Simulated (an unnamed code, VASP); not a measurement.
# Sn8F31 (V_F1): VASP beside the unnamed code, part 2 of 2

Wanted: the spread between two codes on one cell, functional and k mesh. The cell is taken from a series of runs on this material, whose earlier steps may have relaxed, scaled, displaced or heated it; both programs get it as it stands.

VASP 6.6.1 and the unnamed code.

So far: Set-up; the unnamed code: single point, PBE0 form with 39.1 % exact exchange.

## Step 3: VASP: single point, PBE0 form with 39.1 % exact exchange

Level of this step: PBE0 form with an exact-exchange share of 0.391, spin-polarised from a ferromagnetic start; plane waves and PAW (Sn_d, F) (VASP).

The same cell, functional and mesh now go to VASP, with its own data sets.

Lines of VASP's logs that name or quote its potential files are left out.

The run reads the wave functions of an earlier VASP run, which isn't shown here.

INCAR reads:

```
SYSTEM = Sn8F31
PREC = Accurate
ENCUT = 520
EDIFF = 1E-06
NELM = 100
ISMEAR = 0
SIGMA = 0.01
LREAL = Auto
ALGO = Normal
LHFCALC = .TRUE.
AEXX = 0.391
GGA = PE
LASPH = .TRUE.
NBANDS = 191
ISPIN = 2
MAGMOM = 0 0 0.01 0 0.01 0 0 0.09 0 0 0 0 0 0 0.01 0.02 0.03 0 0.02 0 0 0 0 0.02 0 0.03 0.02 0 0 0 0 0 0 0 0 0.01 0.03 0.03 0.05
PRECFOCK = Fast
LORBIT = 11
LWAVE = .FALSE.
LCHARG = .FALSE.
ISIF = 2
NUPDOWN = 1
```

POSCAR reads:

```
Sn8F31
1.0
   -4.0413316622      4.0413316622      7.5705417103
    4.0413316622     -4.0413316622      7.5705417103
    4.0413316622      4.0413316622     -7.5705417103
Sn F
8 31
Direct
    0.9985256711      0.9980682454      0.9996292398
    0.9967517569      0.9957657189      0.5014023332
    0.0000334338      0.4982022946      0.0022299272
    0.9985769049      0.4995466552      0.5011009664
    0.4992015717      0.9982750996      0.0014197208
    0.4999411934      0.9980431939      0.5010697204
    0.4999786278      0.4994897061      0.0025258565
    0.5334078046      0.5315689338      0.5023429467
    0.3885352486      0.3876530303      0.0287290599
    0.2455182512      0.0042133311      0.2602248679
    0.0048095771      0.2449782827      0.2604372000
    0.1330792194      0.1325395434      0.0199542627
    0.2483311022      0.9981537313      0.7507298499
    0.9989746101      0.2472187528      0.7507801221
    0.1213467903      0.1208907791      0.5011839637
    0.3740669296      0.8733527442      0.0012762129
    0.2530392278      0.4972329821      0.2563752422
    0.9990400022      0.7488166170      0.2520720471
    0.1250075286      0.6233909451      0.0016594065
    0.3883221004      0.8603589522      0.5012511256
    0.2455060049      0.4857996185      0.7418676443
    0.0190030458      0.7551582977      0.7644500298
    0.1332901923      0.6137085801      0.5012849174
    0.8747073810      0.3734723827      0.0020922949
    0.7496195987      0.9979971848      0.2521324723
    0.4981109615      0.2513484267      0.2555622226
    0.6246735535      0.1235865529      0.0014734184
    0.8604639272      0.3882822825      0.5012461226
    0.7556316383      0.0182503193      0.7641861285
    0.4865049870      0.2450922871      0.7420059633
    0.6142228957      0.1326395138      0.5012439104
    0.8605344841      0.8596921982      0.9727673440
    0.7557014036      0.4921006589      0.2380190338
    0.4928234941      0.7551658908      0.2382522106
    0.6141119038      0.6135095392      0.9819805392
    0.8714482807      0.8703899104      0.5012851038
    0.7447343767      0.4971150498      0.7480358764
    0.4980928108      0.7430149821      0.7472502756
    0.6577513665      0.6572324798      0.5010584918
```

KPOINTS reads:

```
Automatic mesh
0
Gamma
1 1 1
0 0 0
```

Potentials, in the order of the species: Sn_d and F (PBE family, release 64).

Launch:

```console
$ export OMP_NUM_THREADS=3
$ mpirun -np 1 vasp_gam
```

Numbers of over 12 decimals in the logs are rounded to 6 here.

The log of the run:

```text
[banner, memory and clock lines left out]
running    1 mpi-ranks, on    1 nodes
[...]
Offloading initialized ...    1 GPUs detected
[...]
LDA part: xc-table for (Slater+PW92), standard interpolation
 found WAVECAR, reading the header
 POSCAR, INCAR and KPOINTS ok, starting setup
[...]
reading WAVECAR
 the WAVECAR file was read successfully
 initial charge from wavefunction
 entering main loop
       N       E                     dE             d eps       ncg     rms          rms(c)
DAV:   1    -0.289000929097E+03   -0.28900E+03   -0.12403E+01   928   0.192E+01    0.401E+00
DAV:   2    -0.289497761177E+03   -0.49683E+00   -0.19562E+00  1072   0.540E+00    0.389E+00
DAV:   3    -0.289397176806E+03    0.10058E+00   -0.26006E-01  1208   0.277E+00    0.264E+00
DAV:   4    -0.289389710950E+03    0.74659E-02   -0.12255E-01  1080   0.130E+00    0.169E+00
[...]
DAV:  11    -0.289381261059E+03    0.10401E-05   -0.35892E-05   881   0.171E-02    0.396E-02
DAV:  12    -0.289381261478E+03   -0.41946E-06   -0.13374E-05   825   0.110E-02    0.236E-02
DAV:  13    -0.289381261997E+03   -0.51824E-06   -0.45159E-06   593   0.720E-03
   1 F= -.28938126E+03 E0= -.28938126E+03  d E =-.173901E-53  mag=     1.0000
```

OUTCAR, selected parts (step 3):

```text
  Total        1.9660900      1.9842387      3.7736348      0.0809464      0.1285865      0.1656490
  in kB        6.3690996      6.4278917     12.2245959      0.2622239      0.4165527      0.5366159
  external PRESSURE =       8.3405291 kB  Pullay stress =       0.0000000 kB

 POSITION                                       TOTAL-FORCE (eV/Angst)
 -----------------------------------------------------------------------------------
      4.03798      4.04168      7.54756         0.011273      0.009002      0.022981
      2.02235      2.03032     11.28855        -0.001404      0.000538      0.024303
      2.02228     -2.00425      3.75503        -0.000788     -0.005163     -0.090049
      0.00837      4.04186      7.54800        -0.012644      0.009485      0.018072
      2.02266     -2.01118     11.32596        -0.003050     -0.002055     -0.098478
      4.03798      0.01199      7.54718         0.011745     -0.008594      0.025663
      0.00823      0.01218      7.54739        -0.009118     -0.007773      0.024954
      2.02270      2.03757      4.25944        -0.000510     -0.013980     -0.302385
      0.11254      0.11967      5.65867        -0.041919     -0.042618      0.296165
      0.07646      2.02685     -0.07944         0.002742     -0.000365      0.039132
      2.02311      0.08191     -0.08062        -0.000143      0.001936      0.040385
      0.07846      0.08282      1.85981        -0.014103     -0.012842     -0.285378
      6.06423      0.00367      3.75313        -0.001824     -0.108465      0.005922
     -0.00394      6.07225      3.75055        -0.105251     -0.000221      0.008552
[...]
-----------------------------------------------------------------------------------
    total drift:                               -0.009601     -0.047455     -0.060177

  FREE ENERGIE OF THE ION-ELECTRON SYSTEM (eV)
  ---------------------------------------------------
  free  energy   TOTEN  =      -289.3812619965 eV

  energy  without entropy=     -289.3812619965  energy(sigma->0) =     -289.38126200

 magnetization (x)
# of ion       s       p       d       tot
------------------------------------------
    1        0.009   0.000   0.000   0.010
    2        0.020   0.000   0.003   0.023
    3        0.051  -0.001   0.012   0.062
    4        0.009   0.000   0.000   0.010
    5        0.051  -0.001   0.012   0.062
    6        0.009   0.000   0.000   0.010
    7        0.009   0.000   0.000   0.010
    8        0.350   0.028  -0.001   0.377
    9        0.001   0.000   0.000   0.001
   10        0.001  -0.001   0.000   0.000
   11        0.001  -0.001   0.000   0.000
   12        0.001   0.001   0.000   0.002
   13        0.002  -0.002   0.000   0.001
[...]
--------------------------------------------------
tot          0.587   0.228   0.027   0.842

[... 3 further parts left out ...]
[key lines of the parts left out:]
E-fermi :  -2.8036
```

The run ends at a pressure of 0.83 GPa, with forces up to 0.66 eV/Å.

## Step 4: Comparison

Known differences besides the potentials themselves: exact exchange at q = 0 is treated differently, which shows on coarse meshes; VASP keeps PBE cores, the unnamed code makes them for the functional; fixed occupations in the unnamed code, narrow Gaussian smearing in VASP; the cutoff is 420 eV in the unnamed code and 520 eV in VASP (PREC = Accurate, projectors in real space); VASP takes a coarser grid for exact exchange (PRECFOCK = Fast); site moments are counted in spheres of each program's own size. Total energies have different zeros and are not compared.

The two programs side by side:

| quantity | unnamed code | VASP | difference |
| --- | --- | --- | --- |
| total moment, fixed by the input (μB) | 1.00 | 1.00 | 0.00 |
| moment on Sn8 (μB) | 0.09 | 0.38 | -0.29 |
| moment on Sn3 (μB) | 0.01 | 0.06 | -0.05 |
| moment on Sn5 (μB) | 0.01 | 0.06 | -0.05 |
| moment on F39 (μB) | 0.05 | 0.05 | 0.00 |

Forces on 8 of the 39 atoms, those with the largest forces and the largest differences (eV/Å; atoms numbered as in POSCAR):

| atom | unnamed code x, y, z | VASP x, y, z |
| --- | --- | --- |
| F12 | -0.027, -0.026, -0.542 | -0.014, -0.013, -0.285 |
| F17 | -0.001, -0.770, 0.062 | 0.001, -0.659, 0.053 |
| F23 | 0.028, -0.029, -0.542 | 0.016, -0.016, -0.287 |
| F26 | -0.772, -0.001, 0.060 | -0.659, 0.000, 0.052 |
| F31 | -0.028, 0.028, -0.543 | -0.015, 0.016, -0.285 |
| F35 | 0.029, 0.029, -0.544 | 0.017, 0.017, -0.285 |
| F37 | 0.000, 0.769, 0.062 | -0.001, 0.662, 0.055 |
| F38 | 0.773, -0.001, 0.063 | 0.660, 0.002, 0.055 |

The forces differ by 90 meV/Å r.m.s., which is 57.7 % of the r.m.s. force of 0.156 eV/Å (both taken over all components). The two runs ended with unlike total or site moments, perhaps in different magnetic states; the other differences may follow from that, so they don't measure the programs' precision.

## Step 5: Outcome

```
difference in moment on Sn8 (single point, PBE0 form with 39.1 % exact exchange) : -0.29 μB
r.m.s. force difference (single point, PBE0 form with 39.1 % exact exchange)     : 90 meV/Å
```

**Reading.** The r.m.s. force difference is 90 meV/Å (single point, PBE0 form with 39.1 % exact exchange), beyond the 12 meV/Å picked in this series as the mark of a large difference. The runs of the single point, PBE0 form with 39.1 % exact exchange pair ended with unlike moments, so it says little about numerical agreement. By the marks of this series, far apart in the single point, PBE0 form with 39.1 % exact exchange pair: the r.m.s. force difference, 90 meV/Å. What causes the difference of the single point, PBE0 form with 39.1 % exact exchange pair stays open here. How closely two codes agree says nothing of how well the functional describes the real material.

[Lines on the potential files, build, host, timing and source positions are cut from VASP's logs without a mark.]

[Logs are printed without paths, hosts, clocks, repeated set-up lines and the standing remarks that a program may print on its own settings, such as how far it seeks lower states.]

[Hosts, paths, dates, database ids (printed as entryN), source tags and the programs' standing remarks are cut or masked in the printed files.]

[VASP runs that did not converge can be left out without a line of their own.]
